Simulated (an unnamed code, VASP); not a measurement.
**AgGeI3 in two plane-wave programs**

Aim: how closely do two programs agree when they are given the same cell, functional and k mesh? The cell is invented: As first built, before any earlier steps moved the atoms (in the runner's words): it takes the CsGeBr3 structure with some of its atoms replaced by other elements, volume scaled by an estimate. It may not be a known or stable phase. The cell is taken from a series of VASP runs on this material, whose earlier steps may have relaxed, scaled or displaced it; both programs get it as it stands.

Program: the unnamed code. Level of theory: plane waves, with VASP 6.6.1 beside it; relaxation of cell and atoms at PBE. Results are calculated unless marked as measured.

### 1. Starting point

Symmetry: R3m, No. 160, trigonal system. The conventional cell has a = 8.733 Å, b = 8.733 Å, c = 11.851 Å, α = 90.00°, β = 90.00°, γ = 120.00°. I has 1 Ge at 2.76 Å and 1 Ag at 2.79 Å nearest. Nearest to Ag lie 3 I at 2.79 Å and 1 Ge at 3.07 Å. Nearest to Ge lie 3 I at 2.76 Å and 1 Ag at 3.07 Å. As first built, before any earlier steps moved the atoms (in the runner's words): sites of the CsGeBr3 structure (space group 160) filled with other elements, volume scaled by an estimate. Farther neighbours and most contacts between anions are not listed.

Structure file:

```cif
data_structure
_symmetry_space_group_name_H-M 'P 1'
_symmetry_Int_Tables_number 1
_cell_length_a 6.4050
_cell_length_b 6.4050
_cell_length_c 6.4050
_cell_angle_alpha 85.953
_cell_angle_beta 85.953
_cell_angle_gamma 85.953
_cell_volume 260.88
loop_
_atom_site_label
_atom_site_type_symbol
_atom_site_fract_x
_atom_site_fract_y
_atom_site_fract_z
_atom_site_occupancy
I1 I 0.09403 0.55467 0.55467 1
I2 I 0.55467 0.55467 0.09403 1
I3 I 0.55467 0.09403 0.55467 1
Ag4 Ag 0.78701 0.78701 0.78701 1
Ge5 Ge 0.52762 0.52762 0.52762 1
```

### 2. VASP: relaxation of cell and atoms, PBE

The relaxed volume is the usual yardstick between codes: its relative difference is about their pressure difference at one cell divided by the bulk modulus.

Lines of VASP's logs that name or quote its potential files are left out.

INCAR

```
SYSTEM = AgGeI3
PREC = Accurate
ENCUT = 410
EDIFF = 1E-06
NELM = 100
ISMEAR = -1
SIGMA = 0.05
LREAL = .FALSE.
ALGO = Normal
GGA = PE
NBANDS = 29
LORBIT = 11
LWAVE = .FALSE.
LCHARG = .FALSE.
KPAR = 2
IBRION = 2
NSW = 60
ISIF = 3
EDIFFG = -0.01
```

POSCAR

```
AgGeI3
1.0
    4.3662874811      2.5208768941      3.9502801021
   -4.3662874811      2.5208768941      3.9502801021
    0.0000000000     -5.0417537882      3.9502801021
I Ag Ge
3 1 1
Direct
    0.0940324862      0.5546694050      0.5546694047
    0.5546694047      0.5546694047      0.0940324866
    0.5546694050      0.0940324862      0.5546694047
    0.7870118265      0.7870118265      0.7870118265
    0.5276168777      0.5276168777      0.5276168777
```

KPOINTS

```
Automatic mesh
0
Gamma
4 4 4
0 0 0
```

PAW data sets: I, Ag and Ge_d (PBE family, release 64).

The run is started by

```console
mpirun -np 2 vasp_std
```

Numbers of over 12 decimals in the logs are rounded to 6 here.

The program printed:

```text
[banner, memory and clock lines left out]
running    2 mpi-ranks, on    1 nodes
 distrk:  each k-point on    1 cores,    2 groups
 distr:  one band on    1 cores,    1 groups

 POSCAR found type information on POSCAR I AgGe
 POSCAR found :  3 types and       5 ions
 LDA part: xc-table for (Slater+PW92), standard interpolation
 POSCAR, INCAR and KPOINTS ok, starting setup
 FFT: planning ... GRIDC
 FFT: planning ... GRID_SOFT
 FFT: planning ... GRID
 WAVECAR not read
 entering main loop
       N       E                     dE             d eps       ncg     rms          rms(c)
DAV:   1     0.313463871270E+03    0.31346E+03   -0.17520E+04   896   0.152E+03
DAV:   2     0.248867001203E+02   -0.28858E+03   -0.27799E+03   909   0.381E+02
DAV:   3    -0.115177781219E+02   -0.36404E+02   -0.36016E+02   920   0.111E+02
DAV:   4    -0.130211470434E+02   -0.15034E+01   -0.14998E+01   885   0.275E+01
DAV:   5    -0.130939607178E+02   -0.72814E-01   -0.72810E-01  1055   0.579E+00    0.638E+00
DAV:   6    -0.127164072422E+02    0.37755E+00   -0.80417E-01   849   0.119E+01    0.479E+00
DAV:   7    -0.127136663318E+02    0.27409E-02   -0.59624E-01   839   0.343E+00    0.235E+00
DAV:   8    -0.127105169241E+02    0.31494E-02   -0.38079E-02   849   0.172E+00    0.102E+00
DAV:   9    -0.127111533785E+02   -0.63645E-03   -0.69562E-03   839   0.807E-01    0.213E-01
DAV:  10    -0.127111628685E+02   -0.94900E-05   -0.12210E-03   835   0.320E-01    0.718E-02
DAV:  11    -0.127113147424E+02   -0.15187E-03   -0.60319E-04   814   0.181E-01    0.681E-02
DAV:  12    -0.127112867615E+02    0.27981E-04   -0.14357E-04   867   0.114E-01    0.372E-02
DAV:  13    -0.127112996291E+02   -0.12868E-04   -0.26895E-05   794   0.378E-02    0.998E-03
DAV:  14    -0.127112983866E+02    0.12424E-05   -0.47175E-06   770   0.237E-02    0.211E-03
DAV:  15    -0.127112985089E+02   -0.12224E-06   -0.15771E-06   498   0.765E-03
   1 F= -.12711299E+02 E0= -.12711256E+02  d E =-.127113E+02
[...]
2 F= -.12711390E+02 E0= -.12711349E+02  d E =-.913163E-04
[...]
3 F= -.12711386E+02 E0= -.12711345E+02  d E =-.870940E-04
[...]
4 F= -.12711388E+02 E0= -.12711348E+02  d E =-.897344E-04
 curvature:  -0.02 expect dE=-0.962E-06 dE for cont linesearch -0.268E-06
 ZBRENT: accuracy reached
 trial: gam=-0.00672 g(F)=  0.171E-04 g(S)=  0.241E-04 ort = 0.423E-04 (trialstep = 0.995E+00)
 search vector abs. value=  0.407E-04
 bond charge predicted
       N       E                     dE             d eps       ncg     rms          rms(c)
DAV:   1    -0.127114946305E+02   -0.10590E-03   -0.50777E-03   868   0.413E-01    0.549E-02
DAV:   2    -0.127114456166E+02    0.49014E-04   -0.15658E-04   874   0.125E-01    0.262E-02
DAV:   3    -0.127114278984E+02    0.17718E-04   -0.24128E-05  1076   0.369E-02    0.115E-02
DAV:   4    -0.127114244563E+02    0.34420E-05   -0.64017E-06   946   0.193E-02    0.441E-03
DAV:   5    -0.127114243519E+02    0.10444E-06   -0.91646E-07   454   0.885E-03
   5 F= -.12711424E+02 E0= -.12711384E+02  d E =-.361086E-04
 ZBRENT: can't locate minimum, use default step
 trial-energy change:   -0.000036  1 .order   -0.000037   -0.000041   -0.000033
 step:   3.9793(harm=  4.9393)  dis= 0.00119  next Energy=   -12.711489 (dE=-0.101E-03)
 reached required accuracy - stopping structural energy minimisation
```

Parts of OUTCAR (step 2):

```text
ion  position               nearest neighbor table
   1  0.094  0.555  0.555-   5 2.76   4 2.79
   2  0.555  0.555  0.094-   5 2.76   4 2.79
   3  0.555  0.094  0.555-   5 2.76   4 2.79
   4  0.787  0.787  0.787-   2 2.79   1 2.79   3 2.79   5 3.07
   5  0.528  0.528  0.528-   2 2.76   1 2.76   3 2.76   4 3.07

  LATTYP: Found a trigonal (rhomboedric) cell.
 ALAT       =     6.4049980147
 COS(alpha) =     0.0705700776

 Subroutine GETGRP returns: Found  6 space group operations
 (whereof  6 operations were pure point group operations)

The static configuration has the point symmetry C_3v.

 Found     13 irreducible k-points:

   k-points           NKPTS =     13   k-points in BZ     NKDIM =     13   number of bands    NBANDS=     29

   dimension x,y,z NGX =    42 NGY =   42 NGZ =   42
   dimension x,y,z NGXF=    84 NGYF=   84 NGZF=   84

   ENCUT  =  410.0 eV  30.13 Ry    5.49 a.u.  10.57 10.57 10.57*2*pi/ulx,y,z

   NELECT =      46.0000    total number of electrons

 k-points in reciprocal lattice and weights: Automatic mesh
   0.00000000  0.00000000  0.00000000       0.016
   0.25000000 -0.00000000 -0.00000000       0.094
   0.50000000 -0.00000000 -0.00000000       0.047
   0.25000000  0.25000000 -0.00000000       0.094
   0.50000000  0.25000000 -0.00000000       0.188
  -0.25000000  0.25000000  0.00000000       0.094
   0.50000000  0.50000000 -0.00000000       0.047
   0.25000000  0.25000000  0.25000000       0.031
   0.50000000  0.25000000  0.25000000       0.094
  -0.25000000  0.25000000  0.25000000       0.094
   0.50000000  0.50000000  0.25000000       0.094
  -0.25000000  0.50000000  0.25000000       0.094
   0.50000000  0.50000000  0.50000000       0.016

 average (electrostatic) potential at core
       1 -95.1846       2 -95.1846       3 -95.1846       4 -77.8361       5 -79.2244

 E-fermi :   0.1626

 k-point     1 :       0.0000    0.0000    0.0000
  band No.  band energies     occupation
    ...
     19      -1.3810      2.00000
     20      -0.9891      2.00000
     21      -0.7879      2.00000
     22      -0.5143      2.00000
     23      -0.5143      2.00000
     24       2.4129      0.00000
     25       3.9362      0.00000
     26       4.4168      0.00000
     27       4.4168      0.00000
     28       5.3427      0.00000
    ...

 k-point     2 :       0.2500   -0.0000   -0.0000
  band No.  band energies     occupation
    ...
     19      -1.3715      2.00000
     20      -1.0169      2.00000
     21      -0.9490      2.00000
     22      -0.7338      2.00000
     23      -0.5316      2.00000
     24       2.7725      0.00000
     25       3.3390      0.00000
     26       4.1811      0.00000
     27       4.4459      0.00000
     28       5.1913      0.00000
    ...

 k-point     3 :       0.5000   -0.0000   -0.0000
  band No.  band energies     occupation
    ...
     19      -1.2933      2.00000
     20      -1.1891      2.00000
     21      -1.1624      2.00000
     22      -0.7021      2.00000
     23      -0.5387      2.00000
     24       2.1392      0.00000
     25       3.3380      0.00000
     26       4.2520      0.00000
     27       4.4687      0.00000
     28       5.2805      0.00000
    ...

  Total       -0.0101264     -0.0101264      0.0381370      0.0000000      0.0000000      0.0000000
  in kB       -0.0620687     -0.0620687      0.2337573      0.0000000      0.0000000      0.0000000
  external PRESSURE =       0.0365400 kB  Pullay stress =       0.0000000 kB

  energy-cutoff  :      410.00
  volume of cell :      261.39
      direct lattice vectors                 reciprocal lattice vectors
     4.367738156  2.521714441  3.955376986     0.114475727  0.066092601  0.084273467
    -4.367738156  2.521714441  3.955376986    -0.114475727  0.066092601  0.084273467
     0.000000000 -5.043428882  3.955376986     0.000000000 -0.132185202  0.084273467

 POSITION                                       TOTAL-FORCE (eV/Angst)
 -----------------------------------------------------------------------------------
     -2.01271     -1.16204      4.76000        -0.003503     -0.002022      0.004503
      0.00000      2.32408      4.76000         0.000000      0.004044      0.004503
      2.01271     -1.16204      4.76000         0.003503     -0.002022      0.004503
      0.00000      0.00000      9.33783         0.000000      0.000000     -0.009788
      0.00000      0.00000      6.26108         0.000000      0.000000     -0.003720
 -----------------------------------------------------------------------------------
    total drift:                                0.000000     -0.000003     -0.000833

  FREE ENERGIE OF THE ION-ELECTRON SYSTEM (eV)
  ---------------------------------------------------
  free  energy   TOTEN  =       -12.7114243519 eV

  energy  without entropy=      -12.7113442130  energy(sigma->0) =      -12.71138428

 reached required accuracy - stopping structural energy minimisation

 total charge
# of ion       s       p       d       tot
------------------------------------------
    1        1.510   2.755   0.018   4.284
    2        1.510   2.755   0.018   4.284
    3        1.510   2.755   0.018   4.284
    4        0.305   0.184   9.284   9.772
    5        1.334   0.721  10.010  12.064
--------------------------------------------------
tot          6.170   9.171  19.348  34.689

[... 3 further parts left out ...]
```

CONTCAR:

```
AgGeI3
   1.00000000000000
     4.3677381559263377    2.5217144412442956    3.9553769860932531
    -4.3677381559263377    2.5217144412442956    3.9553769860932531
     0.0000000000000000   -5.0434288824885911    3.9553769860932531
  I               Ag              Ge
     3     1     1
Direct
     0.0939334019082606    0.5547459791479998    0.5547459788480013
     0.5547459788480013    0.5547459788480013    0.0939334023082609
     0.5547459791479998    0.0939334019082606    0.5547459788480013
     0.7869315497628292    0.7869315497628292    0.7869315497628292
     0.5276430904329045    0.5276430904329045    0.5276430904329045
```

The run keeps the 6 symmetry operations of its start, so it cannot find a distortion of lower symmetry.

[end of part 1 of 2]

[Lines on the potential files, build, host, timing and source positions are cut from VASP's logs without a mark.]

[Logs are printed without paths, hosts, clocks, repeated set-up lines and the standing remarks that a program may print on its own settings, such as how far it seeks lower states.]

[Hosts, paths, dates, database ids (printed as entryN), source tags and the programs' standing remarks are cut or masked in the printed files.]
